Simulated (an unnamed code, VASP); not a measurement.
## Ge (Germanium) in two plane-wave programs

One calculation is typed for both programs; each brings its own data sets. How far apart do they land? The cell is taken from a series of runs on this material, whose earlier steps may have relaxed, scaled, displaced or heated it; both programs get it as it stands.

Method: plane waves, with VASP 6.6.1 beside it; LDA, in the unnamed code.

## (1) Set-up

The structure is cubic, space group Fd-3m (No. 227). Conventional cell: a = 5.695 Å, b = 5.695 Å, c = 5.695 Å, α = 90.00°, β = 90.00°, γ = 90.00°. Nearest to Ge lie 4 Ge at 2.47 Å.

Structure file:

```
Ge
1.0
    -0.00058    2.84744    2.84744
     2.84744   -0.00058    2.84744
     2.84744    2.84744   -0.00058
Ge
2
Direct
  0.49995 0.49995 0.49995
  0.75005 0.75005 0.75005
```

## (2) VASP: zone-centre phonons, LDA

Second derivatives magnify differences that forces hide, and they need a tight electronic threshold.

Lines of VASP's logs that name or quote its potential files are left out.

Contents of INCAR:

```
SYSTEM = Ge
PREC = Accurate
ENCUT = 500
EDIFF = 1E-08
NELM = 120
ISMEAR = 0
SIGMA = 0.015
LREAL = .FALSE.
ALGO = Normal
GGA = PW92
NBANDS = 20
LORBIT = 11
LWAVE = .FALSE.
LCHARG = .FALSE.
ISIF = 2
ISYM = 2
IBRION = 8
LASPH = .TRUE.
GGA_COMPAT = .FALSE.
KPAR = 2
```

Contents of POSCAR:

```
Ge
1.0
   -0.0005841762      2.8474383120      2.8474383120
    2.8474383120     -0.0005841762      2.8474383120
    2.8474383120      2.8474383120     -0.0005841762
Ge
2
Direct
    0.4999496171      0.4999496171      0.4999496171
    0.7500503829      0.7500503829      0.7500503829
```

Contents of KPOINTS:

```
Points of the shifted mesh
1728
Reciprocal
 0.0416666667  0.0416666667  0.0416666667 1
 0.0416666667  0.0416666667  0.1250000000 1
 0.0416666667  0.0416666667  0.2083333333 1
 0.0416666667  0.0416666667  0.2916666667 1
 0.0416666667  0.0416666667  0.3750000000 1
 0.0416666667  0.0416666667  0.4583333333 1
 0.0416666667  0.0416666667  0.5416666667 1
 0.0416666667  0.0416666667  0.6250000000 1
 0.0416666667  0.0416666667  0.7083333333 1
 0.0416666667  0.0416666667  0.7916666667 1
 0.0416666667  0.0416666667  0.8750000000 1
 0.0416666667  0.0416666667  0.9583333333 1
 0.0416666667  0.1250000000  0.0416666667 1
 0.0416666667  0.1250000000  0.1250000000 1
 0.0416666667  0.1250000000  0.2083333333 1
 0.0416666667  0.1250000000  0.2916666667 1
 0.0416666667  0.1250000000  0.3750000000 1
 0.0416666667  0.1250000000  0.4583333333 1
 0.0416666667  0.1250000000  0.5416666667 1
 0.0416666667  0.1250000000  0.6250000000 1
 0.0416666667  0.1250000000  0.7083333333 1
 0.0416666667  0.1250000000  0.7916666667 1
 0.0416666667  0.1250000000  0.8750000000 1
 0.0416666667  0.1250000000  0.9583333333 1
 0.0416666667  0.2083333333  0.0416666667 1
 0.0416666667  0.2083333333  0.1250000000 1
 0.0416666667  0.2083333333  0.2083333333 1
 0.0416666667  0.2083333333  0.2916666667 1
 0.0416666667  0.2083333333  0.3750000000 1
 0.0416666667  0.2083333333  0.4583333333 1
 0.0416666667  0.2083333333  0.5416666667 1
 0.0416666667  0.2083333333  0.6250000000 1
 0.0416666667  0.2083333333  0.7083333333 1
 0.0416666667  0.2083333333  0.7916666667 1
 0.0416666667  0.2083333333  0.8750000000 1
 0.0416666667  0.2083333333  0.9583333333 1
 0.0416666667  0.2916666667  0.0416666667 1
 0.0416666667  0.2916666667  0.1250000000 1
 0.0416666667  0.2916666667  0.2083333333 1
 0.0416666667  0.2916666667  0.2916666667 1
 0.0416666667  0.2916666667  0.3750000000 1
 0.0416666667  0.2916666667  0.4583333333 1
 0.0416666667  0.2916666667  0.5416666667 1
 0.0416666667  0.2916666667  0.6250000000 1
 0.0416666667  0.2916666667  0.7083333333 1
 0.0416666667  0.2916666667  0.7916666667 1
 0.0416666667  0.2916666667  0.8750000000 1
 0.0416666667  0.2916666667  0.9583333333 1
 0.0416666667  0.3750000000  0.0416666667 1
 0.0416666667  0.3750000000  0.1250000000 1
 0.0416666667  0.3750000000  0.2083333333 1
 0.0416666667  0.3750000000  0.2916666667 1
 0.0416666667  0.3750000000  0.3750000000 1
 0.0416666667  0.3750000000  0.4583333333 1
 0.0416666667  0.3750000000  0.5416666667 1
 0.0416666667  0.3750000000  0.6250000000 1
 0.0416666667  0.3750000000  0.7083333333 1
 0.0416666667  0.3750000000  0.7916666667 1
 0.0416666667  0.3750000000  0.8750000000 1
 0.0416666667  0.3750000000  0.9583333333 1
 0.0416666667  0.4583333333  0.0416666667 1
 0.0416666667  0.4583333333  0.1250000000 1
 0.0416666667  0.4583333333  0.2083333333 1
 0.0416666667  0.4583333333  0.2916666667 1
 0.0416666667  0.4583333333  0.3750000000 1
 0.0416666667  0.4583333333  0.4583333333 1
 0.0416666667  0.4583333333  0.5416666667 1
 0.0416666667  0.4583333333  0.6250000000 1
 0.0416666667  0.4583333333  0.7083333333 1
 0.0416666667  0.4583333333  0.7916666667 1
 0.0416666667  0.4583333333  0.8750000000 1
 0.0416666667  0.4583333333  0.9583333333 1
 0.0416666667  0.5416666667  0.0416666667 1
 0.0416666667  0.5416666667  0.1250000000 1
 0.0416666667  0.5416666667  0.2083333333 1
 0.0416666667  0.5416666667  0.2916666667 1
 0.0416666667  0.5416666667  0.3750000000 1
 0.0416666667  0.5416666667  0.4583333333 1
 0.0416666667  0.5416666667  0.5416666667 1
 0.0416666667  0.5416666667  0.6250000000 1
 0.0416666667  0.5416666667  0.7083333333 1
 0.0416666667  0.5416666667  0.7916666667 1
 0.0416666667  0.5416666667  0.8750000000 1
 0.0416666667  0.5416666667  0.9583333333 1
 0.0416666667  0.6250000000  0.0416666667 1
 0.0416666667  0.6250000000  0.1250000000 1
 0.0416666667  0.6250000000  0.2083333333 1
 0.0416666667  0.6250000000  0.2916666667 1
 0.0416666667  0.6250000000  0.3750000000 1
 0.0416666667  0.6250000000  0.4583333333 1
 0.0416666667  0.6250000000  0.5416666667 1
 0.0416666667  0.6250000000  0.6250000000 1
 0.0416666667  0.6250000000  0.7083333333 1
 0.0416666667  0.6250000000  0.7916666667 1
 0.0416666667  0.6250000000  0.8750000000 1
 0.0416666667  0.6250000000  0.9583333333 1
 0.0416666667  0.7083333333  0.0416666667 1
 0.0416666667  0.7083333333  0.1250000000 1
 0.0416666667  0.7083333333  0.2083333333 1
 0.0416666667  0.7083333333  0.2916666667 1
 0.0416666667  0.7083333333  0.3750000000 1
 0.0416666667  0.7083333333  0.4583333333 1
 0.0416666667  0.7083333333  0.5416666667 1
 0.0416666667  0.7083333333  0.6250000000 1
 0.0416666667  0.7083333333  0.7083333333 1
 0.0416666667  0.7083333333  0.7916666667 1
 0.0416666667  0.7083333333  0.8750000000 1
 0.0416666667  0.7083333333  0.9583333333 1
 0.0416666667  0.7916666667  0.0416666667 1
 0.0416666667  0.7916666667  0.1250000000 1
 0.0416666667  0.7916666667  0.2083333333 1
 0.0416666667  0.7916666667  0.2916666667 1
[... 1390 lines left out ...]
 0.8750000000  0.4583333333  0.1250000000 1
 0.8750000000  0.4583333333  0.2083333333 1
 0.8750000000  0.4583333333  0.2916666667 1
 0.8750000000  0.4583333333  0.3750000000 1
 0.8750000000  0.4583333333  0.4583333333 1
 0.8750000000  0.4583333333  0.5416666667 1
 0.8750000000  0.4583333333  0.6250000000 1
 0.8750000000  0.4583333333  0.7083333333 1
 0.8750000000  0.4583333333  0.7916666667 1
 0.8750000000  0.4583333333  0.8750000000 1
 0.8750000000  0.4583333333  0.9583333333 1
 0.8750000000  0.5416666667  0.0416666667 1
 0.8750000000  0.5416666667  0.1250000000 1
 0.8750000000  0.5416666667  0.2083333333 1
 0.8750000000  0.5416666667  0.2916666667 1
 0.8750000000  0.5416666667  0.3750000000 1
 0.8750000000  0.5416666667  0.4583333333 1
 0.8750000000  0.5416666667  0.5416666667 1
 0.8750000000  0.5416666667  0.6250000000 1
 0.8750000000  0.5416666667  0.7083333333 1
 0.8750000000  0.5416666667  0.7916666667 1
 0.8750000000  0.5416666667  0.8750000000 1
 0.8750000000  0.5416666667  0.9583333333 1
 0.8750000000  0.6250000000  0.0416666667 1
 0.8750000000  0.6250000000  0.1250000000 1
 0.8750000000  0.6250000000  0.2083333333 1
 0.8750000000  0.6250000000  0.2916666667 1
 0.8750000000  0.6250000000  0.3750000000 1
 0.8750000000  0.6250000000  0.4583333333 1
 0.8750000000  0.6250000000  0.5416666667 1
 0.8750000000  0.6250000000  0.6250000000 1
 0.8750000000  0.6250000000  0.7083333333 1
 0.8750000000  0.6250000000  0.7916666667 1
 0.8750000000  0.6250000000  0.8750000000 1
 0.8750000000  0.6250000000  0.9583333333 1
 0.8750000000  0.7083333333  0.0416666667 1
 0.8750000000  0.7083333333  0.1250000000 1
 0.8750000000  0.7083333333  0.2083333333 1
 0.8750000000  0.7083333333  0.2916666667 1
 0.8750000000  0.7083333333  0.3750000000 1
 0.8750000000  0.7083333333  0.4583333333 1
 0.8750000000  0.7083333333  0.5416666667 1
 0.8750000000  0.7083333333  0.6250000000 1
 0.8750000000  0.7083333333  0.7083333333 1
 0.8750000000  0.7083333333  0.7916666667 1
 0.8750000000  0.7083333333  0.8750000000 1
 0.8750000000  0.7083333333  0.9583333333 1
 0.8750000000  0.7916666667  0.0416666667 1
 0.8750000000  0.7916666667  0.1250000000 1
 0.8750000000  0.7916666667  0.2083333333 1
 0.8750000000  0.7916666667  0.2916666667 1
 0.8750000000  0.7916666667  0.3750000000 1
 0.8750000000  0.7916666667  0.4583333333 1
 0.8750000000  0.7916666667  0.5416666667 1
 0.8750000000  0.7916666667  0.6250000000 1
 0.8750000000  0.7916666667  0.7083333333 1
 0.8750000000  0.7916666667  0.7916666667 1
 0.8750000000  0.7916666667  0.8750000000 1
 0.8750000000  0.7916666667  0.9583333333 1
 0.8750000000  0.8750000000  0.0416666667 1
 0.8750000000  0.8750000000  0.1250000000 1
 0.8750000000  0.8750000000  0.2083333333 1
 0.8750000000  0.8750000000  0.2916666667 1
 0.8750000000  0.8750000000  0.3750000000 1
 0.8750000000  0.8750000000  0.4583333333 1
 0.8750000000  0.8750000000  0.5416666667 1
 0.8750000000  0.8750000000  0.6250000000 1
 0.8750000000  0.8750000000  0.7083333333 1
 0.8750000000  0.8750000000  0.7916666667 1
 0.8750000000  0.8750000000  0.8750000000 1
 0.8750000000  0.8750000000  0.9583333333 1
 0.8750000000  0.9583333333  0.0416666667 1
 0.8750000000  0.9583333333  0.1250000000 1
 0.8750000000  0.9583333333  0.2083333333 1
 0.8750000000  0.9583333333  0.2916666667 1
 0.8750000000  0.9583333333  0.3750000000 1
 0.8750000000  0.9583333333  0.4583333333 1
 0.8750000000  0.9583333333  0.5416666667 1
 0.8750000000  0.9583333333  0.6250000000 1
 0.8750000000  0.9583333333  0.7083333333 1
 0.8750000000  0.9583333333  0.7916666667 1
 0.8750000000  0.9583333333  0.8750000000 1
 0.8750000000  0.9583333333  0.9583333333 1
 0.9583333333  0.0416666667  0.0416666667 1
 0.9583333333  0.0416666667  0.1250000000 1
 0.9583333333  0.0416666667  0.2083333333 1
 0.9583333333  0.0416666667  0.2916666667 1
 0.9583333333  0.0416666667  0.3750000000 1
 0.9583333333  0.0416666667  0.4583333333 1
 0.9583333333  0.0416666667  0.5416666667 1
 0.9583333333  0.0416666667  0.6250000000 1
 0.9583333333  0.0416666667  0.7083333333 1
 0.9583333333  0.0416666667  0.7916666667 1
 0.9583333333  0.0416666667  0.8750000000 1
 0.9583333333  0.0416666667  0.9583333333 1
 0.9583333333  0.1250000000  0.0416666667 1
 0.9583333333  0.1250000000  0.1250000000 1
 0.9583333333  0.1250000000  0.2083333333 1
 0.9583333333  0.1250000000  0.2916666667 1
 0.9583333333  0.1250000000  0.3750000000 1
 0.9583333333  0.1250000000  0.4583333333 1
 0.9583333333  0.1250000000  0.5416666667 1
 0.9583333333  0.1250000000  0.6250000000 1
 0.9583333333  0.1250000000  0.7083333333 1
 0.9583333333  0.1250000000  0.7916666667 1
 0.9583333333  0.1250000000  0.8750000000 1
 0.9583333333  0.1250000000  0.9583333333 1
 0.9583333333  0.2083333333  0.0416666667 1
 0.9583333333  0.2083333333  0.1250000000 1
 0.9583333333  0.2083333333  0.2083333333 1
 0.9583333333  0.2083333333  0.2916666667 1
 0.9583333333  0.2083333333  0.3750000000 1
 0.9583333333  0.2083333333  0.4583333333 1
 0.9583333333  0.2083333333  0.5416666667 1
 0.9583333333  0.2083333333  0.6250000000 1
 0.9583333333  0.2083333333  0.7083333333 1
 0.9583333333  0.2083333333  0.7916666667 1
 0.9583333333  0.2083333333  0.8750000000 1
 0.9583333333  0.2083333333  0.9583333333 1
 0.9583333333  0.2916666667  0.0416666667 1
 0.9583333333  0.2916666667  0.1250000000 1
 0.9583333333  0.2916666667  0.2083333333 1
 0.9583333333  0.2916666667  0.2916666667 1
 0.9583333333  0.2916666667  0.3750000000 1
 0.9583333333  0.2916666667  0.4583333333 1
 0.9583333333  0.2916666667  0.5416666667 1
 0.9583333333  0.2916666667  0.6250000000 1
 0.9583333333  0.2916666667  0.7083333333 1
 0.9583333333  0.2916666667  0.7916666667 1
 0.9583333333  0.2916666667  0.8750000000 1
 0.9583333333  0.2916666667  0.9583333333 1
 0.9583333333  0.3750000000  0.0416666667 1
 0.9583333333  0.3750000000  0.1250000000 1
 0.9583333333  0.3750000000  0.2083333333 1
 0.9583333333  0.3750000000  0.2916666667 1
 0.9583333333  0.3750000000  0.3750000000 1
 0.9583333333  0.3750000000  0.4583333333 1
 0.9583333333  0.3750000000  0.5416666667 1
 0.9583333333  0.3750000000  0.6250000000 1
 0.9583333333  0.3750000000  0.7083333333 1
 0.9583333333  0.3750000000  0.7916666667 1
 0.9583333333  0.3750000000  0.8750000000 1
 0.9583333333  0.3750000000  0.9583333333 1
 0.9583333333  0.4583333333  0.0416666667 1
 0.9583333333  0.4583333333  0.1250000000 1
 0.9583333333  0.4583333333  0.2083333333 1
 0.9583333333  0.4583333333  0.2916666667 1
 0.9583333333  0.4583333333  0.3750000000 1
 0.9583333333  0.4583333333  0.4583333333 1
 0.9583333333  0.4583333333  0.5416666667 1
 0.9583333333  0.4583333333  0.6250000000 1
 0.9583333333  0.4583333333  0.7083333333 1
 0.9583333333  0.4583333333  0.7916666667 1
 0.9583333333  0.4583333333  0.8750000000 1
 0.9583333333  0.4583333333  0.9583333333 1
 0.9583333333  0.5416666667  0.0416666667 1
 0.9583333333  0.5416666667  0.1250000000 1
 0.9583333333  0.5416666667  0.2083333333 1
 0.9583333333  0.5416666667  0.2916666667 1
 0.9583333333  0.5416666667  0.3750000000 1
 0.9583333333  0.5416666667  0.4583333333 1
 0.9583333333  0.5416666667  0.5416666667 1
 0.9583333333  0.5416666667  0.6250000000 1
 0.9583333333  0.5416666667  0.7083333333 1
 0.9583333333  0.5416666667  0.7916666667 1
 0.9583333333  0.5416666667  0.8750000000 1
 0.9583333333  0.5416666667  0.9583333333 1
 0.9583333333  0.6250000000  0.0416666667 1
 0.9583333333  0.6250000000  0.1250000000 1
 0.9583333333  0.6250000000  0.2083333333 1
 0.9583333333  0.6250000000  0.2916666667 1
 0.9583333333  0.6250000000  0.3750000000 1
 0.9583333333  0.6250000000  0.4583333333 1
 0.9583333333  0.6250000000  0.5416666667 1
 0.9583333333  0.6250000000  0.6250000000 1
 0.9583333333  0.6250000000  0.7083333333 1
 0.9583333333  0.6250000000  0.7916666667 1
 0.9583333333  0.6250000000  0.8750000000 1
 0.9583333333  0.6250000000  0.9583333333 1
 0.9583333333  0.7083333333  0.0416666667 1
 0.9583333333  0.7083333333  0.1250000000 1
 0.9583333333  0.7083333333  0.2083333333 1
 0.9583333333  0.7083333333  0.2916666667 1
 0.9583333333  0.7083333333  0.3750000000 1
 0.9583333333  0.7083333333  0.4583333333 1
 0.9583333333  0.7083333333  0.5416666667 1
 0.9583333333  0.7083333333  0.6250000000 1
 0.9583333333  0.7083333333  0.7083333333 1
 0.9583333333  0.7083333333  0.7916666667 1
 0.9583333333  0.7083333333  0.8750000000 1
 0.9583333333  0.7083333333  0.9583333333 1
 0.9583333333  0.7916666667  0.0416666667 1
 0.9583333333  0.7916666667  0.1250000000 1
 0.9583333333  0.7916666667  0.2083333333 1
 0.9583333333  0.7916666667  0.2916666667 1
 0.9583333333  0.7916666667  0.3750000000 1
 0.9583333333  0.7916666667  0.4583333333 1
 0.9583333333  0.7916666667  0.5416666667 1
 0.9583333333  0.7916666667  0.6250000000 1
 0.9583333333  0.7916666667  0.7083333333 1
 0.9583333333  0.7916666667  0.7916666667 1
 0.9583333333  0.7916666667  0.8750000000 1
 0.9583333333  0.7916666667  0.9583333333 1
 0.9583333333  0.8750000000  0.0416666667 1
 0.9583333333  0.8750000000  0.1250000000 1
 0.9583333333  0.8750000000  0.2083333333 1
 0.9583333333  0.8750000000  0.2916666667 1
 0.9583333333  0.8750000000  0.3750000000 1
 0.9583333333  0.8750000000  0.4583333333 1
 0.9583333333  0.8750000000  0.5416666667 1
 0.9583333333  0.8750000000  0.6250000000 1
 0.9583333333  0.8750000000  0.7083333333 1
 0.9583333333  0.8750000000  0.7916666667 1
 0.9583333333  0.8750000000  0.8750000000 1
 0.9583333333  0.8750000000  0.9583333333 1
 0.9583333333  0.9583333333  0.0416666667 1
 0.9583333333  0.9583333333  0.1250000000 1
 0.9583333333  0.9583333333  0.2083333333 1
 0.9583333333  0.9583333333  0.2916666667 1
 0.9583333333  0.9583333333  0.3750000000 1
 0.9583333333  0.9583333333  0.4583333333 1
 0.9583333333  0.9583333333  0.5416666667 1
 0.9583333333  0.9583333333  0.6250000000 1
 0.9583333333  0.9583333333  0.7083333333 1
 0.9583333333  0.9583333333  0.7916666667 1
 0.9583333333  0.9583333333  0.8750000000 1
 0.9583333333  0.9583333333  0.9583333333 1
```

Potentials, in the order of the species: Ge_d (LDA family, release 64).

Launch:

```
mpirun -np 2 vasp_std
```

Numbers of over 12 decimals in the logs are rounded to 6 here.

Log:

```text
[banner, memory and clock lines left out]
running    2 mpi-ranks, on    1 nodes
 distrk:  each k-point on    1 cores,    2 groups
 distr:  one band on    1 cores,    1 groups

 POSCAR found type information on POSCAR Ge
 POSCAR found :  1 types and       2 ions
|                                                                             |
|               ----> ADVICE to this user running VASP <----                  |
|                                                                             |
|     You enforced a specific xc type in the INCAR file but a different       |
|     [... a line on the potential file left out ...]
|     I HOPE YOU KNOW WHAT YOU ARE DOING!                                     |
|                                                                             |

 LDA part: xc-table for (Slater(with rela. corr.)+PW92), standard interpolation
 POSCAR, INCAR and KPOINTS ok, starting setup
 FFT: planning ... GRIDC
 FFT: planning ... GRID_SOFT
 FFT: planning ... GRID
 WAVECAR not read
 entering main loop
       N       E                     dE             d eps       ncg     rms          rms(c)
DAV:   1     0.184263847331E+03    0.18426E+03   -0.14757E+04 74100   0.366E+03
DAV:   2     0.152869804289E+02   -0.16898E+03   -0.16448E+03 69268   0.585E+02
DAV:   3    -0.971924615702E+01   -0.25006E+02   -0.24833E+02 77976   0.145E+02
DAV:   4    -0.105252835180E+02   -0.80604E+00   -0.80545E+00 77780   0.304E+01
DAV:   5    -0.105386099999E+02   -0.13326E-01   -0.13326E-01 77108   0.426E+00    0.318E+00
DAV:   6    -0.104284472787E+02    0.11016E+00   -0.35875E-02 76988   0.170E+00    0.182E+00
DAV:   7    -0.103724487049E+02    0.55999E-01   -0.72086E-02 72096   0.204E+00    0.137E-01
DAV:   8    -0.103731001626E+02   -0.65146E-03   -0.53012E-03 78564   0.866E-01    0.473E-02
DAV:   9    -0.103731457584E+02   -0.45596E-04   -0.83437E-05 79104   0.981E-02    0.123E-02
DAV:  10    -0.103731426848E+02    0.30737E-05   -0.89486E-06 93800   0.430E-02    0.393E-03
DAV:  11    -0.103731426327E+02    0.52017E-07   -0.88532E-07 73788   0.792E-03    0.177E-03
DAV:  12    -0.103731426420E+02   -0.92432E-08   -0.49533E-08 74940   0.255E-03
   1 F= -.10373143E+02 E0= -.10373142E+02  d E =-.461536E-06
 Linear response reoptimize wavefunctions to high precision
DAV:   1    -0.103731426418E+02    0.14461E-09   -0.34816E-09 60124   0.694E-04
DAV:   2    -0.103731426419E+02   -0.41837E-10   -0.47460E-10 43988   0.252E-04
 Linear response DOF=           1
 Linear response progress:
  Degree of freedom:   1/  1
       N       E                     dE             d eps       ncg     rms          rms(c)
RMM:   1    -0.188332012017E+00   -0.18833E+00    0.83725E+00 84950   0.445E+01
RMM:   2    -0.195762842818E+00   -0.74308E-02   -0.13127E-02112076   0.107E+00    0.719E-02
RMM:   3    -0.195790475038E+00   -0.27632E-04   -0.92276E-04117992   0.315E-01    0.412E-02
RMM:   4    -0.195712849264E+00    0.77626E-04   -0.65419E-05126333   0.831E-02    0.490E-03
RMM:   5    -0.195718544253E+00   -0.56950E-05   -0.49144E-06122243   0.196E-02    0.230E-03
RMM:   6    -0.195729221390E+00   -0.10677E-04   -0.39661E-07124035   0.539E-03    0.336E-04
RMM:   7    -0.195728577822E+00    0.64357E-06   -0.86128E-08127672   0.184E-03    0.223E-04
RMM:   8    -0.195728370266E+00    0.20756E-06   -0.18754E-08129004   0.645E-04    0.457E-05
RMM:   9    -0.195728207899E+00    0.16237E-06   -0.91089E-09128367   0.302E-04    0.180E-05
RMM:  10    -0.195728337361E+00   -0.12946E-06   -0.13684E-08129553   0.149E-04    0.622E-06
RMM:  11    -0.195728349846E+00   -0.12485E-07   -0.15396E-08132399   0.882E-05    0.338E-06
RMM:  12    -0.195728373310E+00   -0.23464E-07   -0.18629E-08151652   0.610E-05    0.195E-06
RMM:  13    -0.195728392576E+00   -0.19266E-07   -0.67477E-09165196   0.486E-05    0.208E-07
RMM:  14    -0.195728390301E+00    0.22752E-08   -0.53282E-09161583   0.423E-05    0.286E-07
 first order change of Fermi-energy   0.15199E+01
 force on displaced ion       1 direction 1 : -10.602  -0.018  -0.018
 Linear response finished
```

(Part 1 of 2 ends here.)

[Lines on the potential files, build, host, timing and source positions are cut from VASP's logs without a mark.]

[Logs are printed without paths, hosts, clocks, repeated set-up lines and the standing remarks that a program may print on its own settings, such as how far it seeks lower states.]

[Hosts, paths, dates, database ids (printed as entryN), source tags and the programs' standing remarks are cut or masked in the printed files.]

[VASP runs that did not converge can be left out without a line of their own.]
